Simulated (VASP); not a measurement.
# ZnAg (P4/mmm) in VASP: single point with r2SCAN

Aim: the single point of ZnAg with r2SCAN.

Everything below comes from runs of VASP 6.6.1. Logs are shortened: lines on timing, memory, paths and dates and some standing lists are left out, and cuts for length are marked.

### 1 The cell of the first run

The structure is tetragonal, space group P4/mmm (No. 123). Conventional cell: a = 2.757 Å, b = 2.757 Å, c = 4.136 Å, α = 90.00°, β = 90.00°, γ = 90.00°. Within 3.6 Å of Zn (site symmetry 4/mmm) lie 4 Zn at 2.76 Å and 8 Ag at 2.84 Å. Ag (site symmetry 4/mmm) has 4 Ag at 2.76 Å and 8 Zn at 2.84 Å within 3.6 Å.

### 2 Single point, r2SCAN

POSCAR reads:

```
ZnAg
1.0
    2.7570199467      0.0000000000      0.0000000000
    0.0000000000      2.7570199467      0.0000000000
    0.0000000000      0.0000000000      4.1355299201
Zn Ag
1 1
Direct
    0.5000000000      0.5000000000      0.5000000000
    0.0000000000      0.0000000000      0.0000000000
```

INCAR.step1 reads:

```
  PREC = Accurate
  ENCUT = 520
  ISMEAR = 0
  SIGMA = 0.15
  LREAL = F
  LASPH = T
  NELM = 60
  NBANDS = 18
  GGA = PE
  ALGO = Normal
  EDIFF = 1E-4
  LWAVE = T
  LCHARG = F
```

INCAR.step2 reads:

```
  PREC = Accurate
  ENCUT = 520
  EDIFF = 1E-6
  ISMEAR = 0
  SIGMA = 0.15
  LREAL = F
  LASPH = T
  NELM = 60
  ALGO = Normal
  ISIF = 2
  LWAVE = F
  LCHARG = F
  METAGGA = R2SCAN
  LMIXTAU = T
  NBANDS = 18
  ISTART = 1
```

KPOINTS reads:

```
Automatic mesh
0
Gamma
  16 16 16
```

Potentials or basis: VASP PAW PBE potentials, release 64 (Zn, Ag).

On the command line:

```sh
$ cat potpaw_PBE.64/Zn/POTCAR potpaw_PBE.64/Ag/POTCAR > POTCAR
$ cp INCAR.step1 INCAR
$ mpirun -np 1 vasp_std > vasp.out
$ cp INCAR.step2 INCAR
$ mpirun -np 1 vasp_std > vasp.out
```

OUTCAR:

```text
PREC = Accurate
   ENCUT = 520
   EDIFF = 1E-6
   ISMEAR = 0
   LREAL = F
   LASPH = T
   NELM = 60
   ISIF = 2
   METAGGA = R2SCAN
   ISTART = 1

 ion  position               nearest neighbor table
   1  0.500  0.500  0.500-   2 2.84   2 2.84   2 2.84   2 2.84   2 2.84   2 2.84   2 2.84   2 2.84

   2  0.000  0.000  0.000-   1 2.84   1 2.84   1 2.84   1 2.84   1 2.84   1 2.84   1 2.84   1 2.84

  LATTYP: Found a simple tetragonal cell.
 ALAT       =     2.7570199467
 C/A-ratio  =     1.5000000000

  Lattice vectors:

 A1 = (   2.7570199467,   0.0000000000,   0.0000000000)
 A2 = (   0.0000000000,   2.7570199467,   0.0000000000)
 A3 = (   0.0000000000,   0.0000000000,   4.1355299201)

Analysis of symmetry for initial positions (statically):
=====================================================================
 Subroutine PRICEL returns:
 Original cell was already a primitive cell.

 Routine SETGRP: Setting up the symmetry group for a
 simple tetragonal supercell.

 Subroutine GETGRP returns: Found 16 space group operations
 (whereof 16 operations were pure point group operations)
 out of a pool of 16 trial point group operations.

The static configuration has the point symmetry D_4h.

Analysis of symmetry for dynamics (positions and initial velocities):
=====================================================================
 Subroutine PRICEL returns:
 Original cell was already a primitive cell.

 Routine SETGRP: Setting up the symmetry group for a
 simple tetragonal supercell.

 Subroutine GETGRP returns: Found 16 space group operations
 (whereof 16 operations were pure point group operations)
 out of a pool of 16 trial point group operations.

The dynamic configuration has the point symmetry D_4h.

 Subroutine INISYM returns: Found 16 space group operations
 (whereof 16 operations are pure point group operations),
 and found     1 'primitive' translations

----------------------------------------------------------------------------------------

                                     Primitive cell

  volume of cell :      31.4348

  direct lattice vectors                    reciprocal lattice vectors
     2.757019947  0.000000000  0.000000000     0.362710470  0.000000000  0.000000000
     0.000000000  2.757019947  0.000000000     0.000000000  0.362710470  0.000000000
     0.000000000  0.000000000  4.135529920     0.000000000  0.000000000  0.241806980

  length of vectors
     2.757019947  2.757019947  4.135529920     0.362710470  0.362710470  0.241806980

  position of ions in fractional coordinates (direct lattice)
     0.500000000  0.500000000  0.500000000
     0.000000000  0.000000000  0.000000000

  ion indices of the primitive-cell ions
   primitive index   ion index
                 1           1
                 2           2

----------------------------------------------------------------------------------------

 KPOINTS: Automatic mesh

Automatic generation of k-mesh.
 Grid dimensions read from file:
 generate k-points for:   16   16   16

 Generating k-lattice:

  Cartesian coordinates                     Fractional coordinates (reciprocal lattice)
     0.022669404  0.000000000  0.000000000     0.062500000  0.000000000  0.000000000
     0.000000000  0.022669404  0.000000000     0.000000000  0.062500000  0.000000000
     0.000000000  0.000000000  0.015112936     0.000000000  0.000000000  0.062500000

  Length of vectors
     0.022669404  0.022669404  0.015112936

  Shift w.r.t. Gamma in fractional coordinates (k-lattice)
     0.000000000  0.000000000  0.000000000

 Subroutine IBZKPT returns following result:
 ===========================================

 Found    405 irreducible k-points:

 Following reciprocal coordinates:
            Coordinates               Weight
  0.000000  0.000000  0.000000      1.000000
  0.062500  0.000000  0.000000      4.000000
  0.125000  0.000000  0.000000      4.000000
  0.187500  0.000000  0.000000      4.000000
  0.250000  0.000000  0.000000      4.000000
  0.312500  0.000000  0.000000      4.000000
[... 16 lines left out ...]
  0.437500  0.125000  0.000000      8.000000
  0.500000  0.125000  0.000000      4.000000
 [... further k-points ...]
   k-points           NKPTS =    405   k-points in BZ     NKDIM =    405   number of bands    NBANDS=     18
   number of dos      NEDOS =    301   number of ions     NIONS =      2
   total plane-waves  NPLWV =  18432
   dimension x,y,z NGX =    24 NGY =   24 NGZ =   32
   dimension x,y,z NGXF=    48 NGYF=   48 NGZF=   64
   ions per type =               1   1
   NGX,Y,Z   is equivalent  to a cutoff of  14.47, 14.47, 12.86 a.u.
   NGXF,Y,Z  is equivalent  to a cutoff of  28.94, 28.94, 25.73 a.u.
 SYSTEM =  unknown system
   PREC   = accura    normal or accurate (medium, high low for compatibility)
   ISTART =      1    job   : 0-new  1-cont  2-samecut
   ICHARG =      0    charge: 1-file 2-atom 10-const
   ISPIN  =      1    spin polarized calculation?
   LNONCOLLINEAR =      F non collinear calculations
   LSORBIT =      F    spin-orbit coupling
   LASPH  =      T    aspherical Exc in radial PAW
   ENCUT  =  520.0 eV  38.22 Ry    6.18 a.u.   5.13  5.13  7.69*2*pi/ulx,y,z
   NELM   =     60;   NELMIN=  2; NELMDL=  0     # of ELM steps
   EDIFF  = 0.1E-05   stopping-criterion for ELM
   LREAL  =      F    real-space projection
   EDIFFG = 0.1E-04   stopping-criterion for IOM
   NSW    =      0    number of steps for IOM
   IBRION =     -1    ionic relax: 0-MD 1-quasi-New 2-CG
   NFREE  =      0    steps in history (QN), initial steepest desc. (CG)
   ISIF   =      2    stress and relaxation
   ISYM   =      2    0-nonsym 1-usesym 2-fastsym
   POTIM  = 0.5000    time-step for ionic-motion
   TEBEG  =    0.0;   TEEND  =   0.0 temperature during run
   PSTRESS=    0.0 pullay stress
   NELECT =      23.0000    total number of electrons
   NUPDOWN=      -1.0000    fix difference up-down
   EMIN   =  10.00;   EMAX   =-10.00  energy-range for DOS
   EFERMI =   0.00;   METHOD = LEGACY
   ISMEAR =     0;   SIGMA  =   0.15  broadening in eV -4-tet -1-fermi 0-gaus
   EFERMI_NEDOS =   21; number of points for ismear=-14 and -15
   IALGO  =     38    algorithm
   IMIX   =      4    mixing-type and parameters
     AMIX     =   0.40;   BMIX     =  1.00
     AMIX_MAG =   1.60;   BMIX_MAG =  1.00
  volume/ion in A,a.u.               =      15.72       106.07
  Fermi-wavevector in a.u.,A,eV,Ry     =   1.475187  2.787699 29.608687  2.176177
  Thomas-Fermi vector in A             =   2.589867
   LORBIT       =      0    0 simple, 1 ext, 2 COOP (PROOUT), +10 PAW based schemes
   METAGGA = R2SCAN    functional components
   LHFCALC =     F    Hartree Fock is set to
   AEXX    =    0.0000 exact exchange contribution
   IVDW    =     0    specifies the selected vdW correction
   LEPSILON=     F    determine dielectric tensor
   LRPA    =     F    only Hartree local field effects (RPA)
 non-spin polarized calculation
 Gauss-broadening in eV      SIGMA  =   0.15
  energy-cutoff  :      520.00
  volume of cell :       31.43
 maximum number of plane-waves:       864
 NGX is ok and might be reduce to    24
   NGX = 11   NGY = 11   NGZ = 15

 number of electron      22.9999991 magnetization

 Free energy of the ion-electron system (eV)
  ---------------------------------------------------
  ext. energy  EPLUGINS =         0.00000000
  ---------------------------------------------------
  free energy    TOTEN  =       -30.26892116 eV

  energy without entropy =      -30.26352667  energy(sigma->0) =      -30.26622392

 E-fermi :   6.2887     XC(G=0): -13.0522

 val. band max:        6.2777496348   @ k =   0.4375   0.3125   0.5000
 cond. band min:       6.2923089357   @ k =   0.2500   0.1250   0.1875
 fundamental gap:      0.0145593009
 Fermi energy:         6.2887097998

 k-point     1 :       0.0000    0.0000    0.0000
  band No.  band energies     occupation
      1      -3.5873      2.00000
      2      -2.0941      2.00000
      3      -2.0625      2.00000
      4      -1.3493      2.00000
      5      -1.3493      2.00000
      6      -1.1133      2.00000
[... 10 lines left out ...]
     17      22.8605      0.00000
     18      24.2018      0.00000

 k-point     2 :       0.0625    0.0000    0.0000
  band No.  band energies     occupation
      1      -3.5004      2.00000
      2      -2.0776      2.00000
      3      -2.0364      2.00000
      4      -1.3650      2.00000
      5      -1.3444      2.00000
      6      -1.1234      2.00000
[... 10 lines left out ...]
     17      23.5649      0.00000
     18      23.9813      0.00000

 k-point     3 :       0.1250    0.0000    0.0000
  band No.  band energies     occupation
      1      -3.2449      2.00000
      2      -2.0373      2.00000
      3      -1.9558      2.00000
      4      -1.4093      2.00000
      5      -1.3307      2.00000
      6      -1.1522      2.00000
[... 10 lines left out ...]
     17      22.9829      0.00000
     18      24.5715      0.00000

 k-point     4 :       0.1875    0.0000    0.0000
  band No.  band energies     occupation
      1      -2.8406      2.00000
      2      -1.9736      2.00000
      3      -1.8340      2.00000
      4      -1.4747      2.00000
      5      -1.3100      2.00000
      6      -1.1949      2.00000
[... 10 lines left out ...]
     17      21.3838      0.00000
     18      23.2610      0.00000

 k-point     5 :       0.2500    0.0000    0.0000
  band No.  band energies     occupation
      1      -2.3545      2.00000
      2      -1.8623      2.00000
      3      -1.6786      2.00000
      4      -1.5503      2.00000
      5      -1.2854      2.00000
      6      -1.2447      2.00000
[... 10 lines left out ...]
     17      20.0444      0.00000
     18      22.8992      0.00000

 k-point     6 :       0.3125    0.0000    0.0000
  band No.  band energies     occupation
      1      -2.0322      2.00000
      2      -1.6614      2.00000
      3      -1.6242      2.00000
      4      -1.3570      2.00000
      5      -1.2940      2.00000
      6      -1.2608      2.00000
[... 10 lines left out ...]
     17      19.6323      0.00000
     18      22.9843      0.00000

 k-point     7 :       0.3750    0.0000    0.0000
  band No.  band energies     occupation
      1      -1.9249      2.00000
      2      -1.6857      2.00000
      3      -1.5312      2.00000
      4      -1.3352      2.00000
      5      -1.2397      2.00000
      6      -0.7774      2.00000
[... 10 lines left out ...]
     17      20.7307      0.00000
     18      23.1841      0.00000

 k-point     8 :       0.4375    0.0000    0.0000
  band No.  band energies     occupation
      1      -1.8777      2.00000
      2      -1.7262      2.00000
      3      -1.4591      2.00000
      4      -1.3626      2.00000
      5      -1.2256      2.00000
      6      -0.3443      2.00000
[... 10 lines left out ...]
     17      21.9193      0.00000
     18      23.3953      0.00000
[... 229 lines left out ...]
     17      22.5142      0.00000
     18      23.8014      0.00000

 k-point    20 :       0.2500    0.1250    0.0000
  band No.  band energies     occupation
      1      -2.0991      2.00000
      2      -1.7826      2.00000
      3      -1.6705      2.00000
      4      -1.5699      2.00000
      5      -1.3782      2.00000
      6      -1.2034      2.00000
[... 10 lines left out ...]
     17      20.6674      0.00000
     18      24.3710      0.00000

 k-point    21 :       0.3125    0.1250    0.0000
  band No.  band energies     occupation
      1      -1.8721      2.00000
      2      -1.6492      2.00000
      3      -1.6485      2.00000
      4      -1.5330      2.00000
      5      -1.3822      2.00000
      6      -0.9441      2.00000
[... 10 lines left out ...]
     17      18.9090      0.00000
     18      24.1123      0.00000

 k-point    22 :       0.3750    0.1250    0.0000
  band No.  band energies     occupation
      1      -1.7890      2.00000
      2      -1.7139      2.00000
      3      -1.5598      2.00000
      4      -1.5090      2.00000
      5      -1.3900      2.00000
      6      -0.3951      2.00000
[... 10 lines left out ...]
     17      17.7133      0.00000
     18      22.5978      0.00000

 k-point    23 :       0.4375    0.1250    0.0000
  band No.  band energies     occupation
      1      -1.7568      2.00000
      2      -1.7428      2.00000
      3      -1.5460      2.00000
      4      -1.4850      2.00000
      5      -1.3983      2.00000
      6       0.0593      2.00000
[... 10 lines left out ...]
     17      18.3685      0.00000
     18      21.2311      0.00000

 k-point    24 :       0.5000    0.1250    0.0000
  band No.  band energies     occupation
      1      -1.7717      2.00000
      2      -1.7260      2.00000
      3      -1.5538      2.00000
      4      -1.4685      2.00000
      5      -1.4019      2.00000
      6       0.1137      2.00000
[... 10 lines left out ...]
     17      19.0048      0.00000
     18      20.4371      0.00000

 [... further k-points ...]
[... 5 lines left out ...]
  --------------------------------------------------------------------------------------
  -------------------------------------------------------------------------------------
  Total        0.3206141      0.3206141     -0.5453115      0.0000000     -0.0000000      0.0000000
  in kB       16.3411343     16.3411343    -27.7935634      0.0000000     -0.0000000      0.0000000
  external PRESSURE =       1.6295684 kB  Pullay stress =       0.0000000 kB

 VOLUME and BASIS-vectors are now :
 -----------------------------------------------------------------------------
  energy-cutoff  :      520.00
  volume of cell :       31.43
      direct lattice vectors                 reciprocal lattice vectors
     2.757019947  0.000000000  0.000000000     0.362710470  0.000000000  0.000000000
     0.000000000  2.757019947  0.000000000     0.000000000  0.362710470  0.000000000
     0.000000000  0.000000000  4.135529920     0.000000000  0.000000000  0.241806980

 POSITION                                       TOTAL-FORCE (eV/Angst)
 -----------------------------------------------------------------------------------
      1.37851      1.37851      2.06776         0.000000      0.000000      0.000000
      0.00000      0.00000      0.00000         0.000000      0.000000      0.000000
 -----------------------------------------------------------------------------------
    total drift:                                0.000000      0.000000     -0.000000

  FREE ENERGIE OF THE ION-ELECTRON SYSTEM (eV)
  ---------------------------------------------------
  free  energy   TOTEN  =       -30.2689211622 eV

  energy  without entropy=      -30.2635266681  energy(sigma->0) =      -30.26622392
```

Wall time 3.8 min (1 thread of Intel Xeon 6975P-C (Granite Rapids), shared host); peak memory 0.35 GiB.

Results:

```yaml
Free_energy: -30.2689 eV
Pressure: 0.2 GPa
Band_gap_on_the_k_mesh: zero (an odd number of electrons rules out a gap without spin polarisation)
```

Stress tensor (GPa, compression positive):
```
 1.63  0.00  0.00
 0.00  1.63  0.00
 0.00  0.00 -2.78
```

Levels at points of the mesh, in eV from the Fermi level:
```tsv
k point	band 9	band 10	band 11	band 12	band 13	band 14	band 15	band 16
(0.00, 0.00, 0.00)	-4.43	-4.43	-3.98	-0.64	3.66	10.54	10.54	14.84
(0.50, 0.00, 0.00)	-4.95	-4.42	-3.89	-1.30	6.32	6.65	7.12	8.60
(0.50, 0.50, 0.00)	-4.55	-3.20	0.28	0.28	3.98	5.55	7.95	9.94
(0.00, 0.00, 0.50)	-5.09	-4.64	-4.64	-3.99	12.54	13.20	13.20	13.86
(0.50, 0.00, 0.50)	-4.36	-4.31	-2.47	-1.56	0.44	2.30	14.94	16.09
(0.50, 0.50, 0.50)	-4.52	-3.19	3.34	3.74	3.74	4.72	4.72	5.55
```

Caveat: the PAW data sets were made with another functional, which shifts forces and pressure a little.
